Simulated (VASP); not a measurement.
# CsPbI2Br (P1) in VASP: single point with PBE

Aim: the single point of CsPbI2Br with PBE.

Program: VASP 6.6.1. These are calculated values, not measurements. Logs are shortened: lines on timing, memory, paths and dates and some standing lists are left out, and cuts for length are marked.

### 1 The cell of the first run

The typed cell holds 5 atoms: a = 6.334 Å, b = 6.223 Å, c = 5.845 Å, α = 87.66°, β = 90.28°, γ = 90.71°.

### 2 Single point, PBE (strained and its atoms moved)

Contents of INCAR:

```
PREC = Accurate ; ENCUT = 520
EDIFF = 1E-7 ; ISMEAR = 0
SIGMA = 0.02 ; LREAL = False
LASPH = True ; NELM = 100
ALGO = Normal ; ISIF = 2
LWAVE = False ; LCHARG = False
GGA = PE ; NBANDS = 30
```

Contents of KPOINTS:

```
regular mesh
0
Gamma
  4 4 6
```

Contents of POSCAR:

```
CsPbI2Br
1.0
    6.3334103053     -0.0388893056     -0.0148544397
   -0.0388893056      6.2212050957      0.1275059200
   -0.0138919726      0.1192444000      5.8437506886
Cs Pb I Br
1 1 2 1
Direct
    0.4910498273      0.4771477277      0.5066300807
    0.0136511309      0.0057440470      0.0050736135
   -0.0033520012      0.5015199294      0.0143101060
    0.4777327986      0.0202955282     -0.0089144647
    0.0209182444     -0.0047088010      0.4829006645
```

Potentials or basis: VASP PAW PBE potentials, release 64 (Cs_sv, Pb_d, I, Br).

Launch:

```bash
cat potpaw_PBE.64/Cs_sv/POTCAR potpaw_PBE.64/Pb_d/POTCAR potpaw_PBE.64/I/POTCAR potpaw_PBE.64/Br/POTCAR > POTCAR
mpirun -np 1 vasp_std > vasp.out
```

OUTCAR:

```text
PREC = Accurate
   ENCUT = 520
   EDIFF = 1E-7
   ISMEAR = 0
   LREAL = False
   LASPH = True
   NELM = 100
   ISIF = 2
   GGA = PE

 ion  position               nearest neighbor table
   1  0.491  0.477  0.507-
   2  0.014  0.006  0.005-   5 2.79   4 2.94   5 3.06   3 3.09   3 3.14   4 3.40
   3  0.997  0.502  0.014-   2 3.09   2 3.14
   4  0.478  0.020  0.991-   2 2.94   2 3.40
   5  0.021  0.995  0.483-   2 2.79   2 3.06

  LATTYP: Found a triclinic cell.
 ALAT       =     6.3335471205
 B/A-ratio  =     1.3931422055
 C/A-ratio  =     1.7101174502
 COS(alpha) =     0.0008850786
 COS(beta)  =     0.5945156139
 COS(gamma) =     0.7090312864

  Lattice vectors:

 A1 = (  -6.3334103053,   0.0388893056,   0.0148544397)
 A2 = (  -6.2945209997,  -6.1823157901,  -0.1126514803)
 A3 = (  -6.3861915835,   6.3793388013,   5.9861110483)

Analysis of symmetry for initial positions (statically):
=====================================================================
 Subroutine PRICEL returns:
 Original cell was already a primitive cell.

 Routine SETGRP: Setting up the symmetry group for a
 triclinic supercell.

 Subroutine GETGRP returns: Found  1 space group operations
 (whereof  1 operations were pure point group operations)
 out of a pool of  2 trial point group operations.

The static configuration has the point symmetry C_1 .

Analysis of symmetry for dynamics (positions and initial velocities):
=====================================================================
 Subroutine PRICEL returns:
 Original cell was already a primitive cell.

 Routine SETGRP: Setting up the symmetry group for a
 triclinic supercell.

 Subroutine GETGRP returns: Found  1 space group operations
 (whereof  1 operations were pure point group operations)
 out of a pool of  2 trial point group operations.

The dynamic configuration has the point symmetry C_1 .

 Subroutine INISYM returns: Found  1 space group operations
 (whereof  1 operations are pure point group operations),
 and found     1 'primitive' translations

----------------------------------------------------------------------------------------

                                     Primitive cell
[... 93 lines left out ...]
   LSORBIT =      F    spin-orbit coupling
   LASPH  =      T    aspherical Exc in radial PAW
   ENCUT  =  520.0 eV  38.22 Ry    6.18 a.u.  11.78 11.57 10.87*2*pi/ulx,y,z
   NELM   =    100;   NELMIN=  2; NELMDL= -5     # of ELM steps
   EDIFF  = 0.1E-06   stopping-criterion for ELM
   LREAL  =      F    real-space projection
   EDIFFG = 0.1E-05   stopping-criterion for IOM
   NSW    =      0    number of steps for IOM
   IBRION =     -1    ionic relax: 0-MD 1-quasi-New 2-CG
   NFREE  =      0    steps in history (QN), initial steepest desc. (CG)
   ISIF   =      2    stress and relaxation
   ISYM   =      2    0-nonsym 1-usesym 2-fastsym
   POTIM  = 0.5000    time-step for ionic-motion
   TEBEG  =    0.0;   TEEND  =   0.0 temperature during run
   PSTRESS=    0.0 pullay stress
   NELECT =      44.0000    total number of electrons
   NUPDOWN=      -1.0000    fix difference up-down
   EMIN   =  10.00;   EMAX   =-10.00  energy-range for DOS
   EFERMI =   0.00;   METHOD = LEGACY
   ISMEAR =     0;   SIGMA  =   0.02  broadening in eV -4-tet -1-fermi 0-gaus
   EFERMI_NEDOS =   21; number of points for ismear=-14 and -15
   IALGO  =     38    algorithm
   IMIX   =      4    mixing-type and parameters
     AMIX     =   0.40;   BMIX     =  1.00
     AMIX_MAG =   1.60;   BMIX_MAG =  1.00
  volume/ion in A,a.u.               =      46.03       310.62
  Fermi-wavevector in a.u.,A,eV,Ry     =   0.943100  1.782201 12.101545  0.889438
  Thomas-Fermi vector in A             =   2.070775
   LORBIT       =      0    0 simple, 1 ext, 2 COOP (PROOUT), +10 PAW based schemes
   GGA     = PE    functional components
   LHFCALC =     F    Hartree Fock is set to
   AEXX    =    0.0000 exact exchange contribution
   IVDW    =     0    specifies the selected vdW correction
   LEPSILON=     F    determine dielectric tensor
   LRPA    =     F    only Hartree local field effects (RPA)
 non-spin polarized calculation
 Gauss-broadening in eV      SIGMA  =   0.02
  energy-cutoff  :      520.00
  volume of cell :      230.15
 maximum number of plane-waves:      6225
   NGX = 23   NGY = 23   NGZ = 21

 number of electron      43.9999998 magnetization

 Free energy of the ion-electron system (eV)
  ---------------------------------------------------
  ext. energy  EPLUGINS =         0.00000000
  ---------------------------------------------------
  free energy    TOTEN  =       -14.46834024 eV

  energy without entropy =      -14.46834024  energy(sigma->0) =      -14.46834024

 E-fermi :   1.9137     XC(G=0):  -7.5105

 val. band max:        1.8117857712   @ k =   0.5000   0.5000   0.5000
 cond. band min:       3.2401588253   @ k =   0.5000   0.5000   0.5000
 fundamental gap:      1.4283730541
 Fermi energy:         1.9136729374

 k-point     1 :       0.0000    0.0000    0.0000
  band No.  band energies     occupation
      1     -19.7251      2.00000
      2     -15.0056      2.00000
      3     -14.9586      2.00000
      4     -14.8742      2.00000
      5     -14.8548      2.00000
      6     -14.8532      2.00000
[... 781 lines left out ...]
     29       7.2480      0.00000
     30       7.4333      0.00000

 [... further k-points ...]

------------------------ aborting loop because EDIFF is reached ----------------------------------------

  FORCE on cell =-STRESS in cart. coord.  units (eV):
  Direction    XX          YY          ZZ          XY          YZ          ZX
  --------------------------------------------------------------------------------------
  -------------------------------------------------------------------------------------
  Total        2.4411339      2.7491528      2.6452363      0.0451859     -0.3072199     -0.0304441
  in kB       16.9941272     19.1384227     18.4150009      0.3145648     -2.1387332     -0.2119385
  external PRESSURE =      18.1825169 kB  Pullay stress =       0.0000000 kB

 VOLUME and BASIS-vectors are now :
 -----------------------------------------------------------------------------
  energy-cutoff  :      520.00
  volume of cell :      230.15
      direct lattice vectors                 reciprocal lattice vectors
     6.333410305 -0.038889306 -0.014854440     0.157899667  0.000979761  0.000355372
    -0.038889306  6.221205096  0.127505920     0.000979761  0.160813893 -0.003279152
    -0.013891973  0.119244400  5.843750689     0.000379993 -0.003506339  0.171195426

 POSITION                                       TOTAL-FORCE (eV/Angst)
 -----------------------------------------------------------------------------------
      3.08443      3.00975      3.01416        -0.011982      0.059956     -0.049821
      0.08616      0.03581      0.03018        -0.541324     -0.080666     -0.330016
      6.29248      3.08301      0.13277        -0.072006      0.085626     -0.026883
      3.01112      0.22587      5.78715         0.665900     -0.050069      0.005035
      0.08707      6.24868      2.94855        -0.040588     -0.014848      0.401686
 -----------------------------------------------------------------------------------
    total drift:                               -0.000023     -0.000202     -0.000333

  FREE ENERGIE OF THE ION-ELECTRON SYSTEM (eV)
  ---------------------------------------------------
  free  energy   TOTEN  =       -14.4683402368 eV

  energy  without entropy=      -14.4683402368  energy(sigma->0) =      -14.46834024
```

OSZICAR:

```text
N       E                     dE             d eps       ncg     rms          rms(c)
DAV:   1     0.377688201585E+03    0.37769E+03   -0.17581E+04  3120   0.125E+03
DAV:   2     0.280355599042E+02   -0.34965E+03   -0.33567E+03  3772   0.289E+02
DAV:   3    -0.132019642108E+02   -0.41238E+02   -0.40909E+02  3870   0.109E+02
DAV:   4    -0.148242816898E+02   -0.16223E+01   -0.16197E+01  4394   0.284E+01
DAV:   5    -0.148709641651E+02   -0.46682E-01   -0.46669E-01  4122   0.355E+00    0.416E+00
DAV:   6    -0.144958160498E+02    0.37515E+00   -0.57150E-01  5012   0.661E+00    0.273E+00
DAV:   7    -0.144617121979E+02    0.34104E-01   -0.42456E-01  4596   0.337E+00    0.114E+00
DAV:   8    -0.144681044719E+02   -0.63923E-02   -0.56845E-02  4076   0.185E+00    0.233E-01
DAV:   9    -0.144678809357E+02    0.22354E-03   -0.58530E-03  4456   0.611E-01    0.943E-02
DAV:  10    -0.144682061694E+02   -0.32523E-03   -0.11576E-03  4036   0.160E-01    0.602E-02
DAV:  11    -0.144683336009E+02   -0.12743E-03   -0.28061E-04  4176   0.106E-01    0.163E-02
DAV:  12    -0.144683398898E+02   -0.62889E-05   -0.40234E-05  4160   0.363E-02    0.136E-02
DAV:  13    -0.144683399145E+02   -0.24672E-07   -0.97100E-06  4334   0.220E-02    0.338E-03
DAV:  14    -0.144683401469E+02   -0.23243E-06   -0.26604E-06  3812   0.866E-03    0.431E-03
DAV:  15    -0.144683402368E+02   -0.89876E-07   -0.22616E-07  3276   0.239E-03
   1 F= -.14468340E+02 E0= -.14468340E+02  d E =-.629741E-15
```

Run time: 6 min. Hardware: 1 thread of Intel Xeon Platinum 8488C (Sapphire Rapids), shared host; peak memory 0.58 GiB.

Results:

| Quantity | Value |
| --- | --- |
| Free energy | -14.4683 eV |
| Pressure | 1.8 GPa |
| Largest force | 0.668 eV/Å |
| Band gap on the k mesh | 1.43 eV |

Forces in eV/Å, atoms in the order of the input:
```
Cs  -0.012  0.060 -0.050
Pb  -0.541 -0.081 -0.330
I   -0.072  0.086 -0.027
I    0.666 -0.050  0.005
Br  -0.041 -0.015  0.402
```

Stress tensor (GPa, compression positive):
```
 1.70  0.03 -0.02
 0.03  1.91 -0.21
-0.02 -0.21  1.84
```

Levels at points of the mesh, in eV from the valence-band top:
```
           k point  band 19  band 20  band 21  band 22  band 23  band 24  band 25  band 26
(0.00, 0.00, 0.00)    -1.65    -1.61    -1.52    -1.51     2.95     3.74     4.15     4.31
(0.50, 0.00, 0.00)    -1.82    -1.79    -1.58    -1.17     2.29     4.25     4.71     4.77
(0.00, 0.50, 0.00)    -1.80    -1.72    -1.70    -0.95     2.21     4.29     4.73     4.80
(0.50, 0.50, 0.00)    -1.80    -1.69    -1.15    -0.55     1.89     1.91     4.80     5.09
(0.00, 0.00, 0.50)    -1.78    -1.69    -1.62    -1.29     2.58     4.65     4.70     4.93
(0.50, 0.00, 0.50)    -1.97    -1.86    -1.34    -0.66     1.95     2.17     4.92     4.94
(0.00, 0.50, 0.50)    -1.90    -1.85    -1.25    -0.48     1.83     2.14     4.77     4.92
(0.50, 0.50, 0.50)    -1.33    -1.22    -1.13     0.00     1.43     1.49     1.65     3.97
```

Caveat: the cell differs from its parent crystal (strained and its atoms moved); spin-orbit coupling is left out, which moves the levels of the heavy elements. A k mesh can miss the band edges.
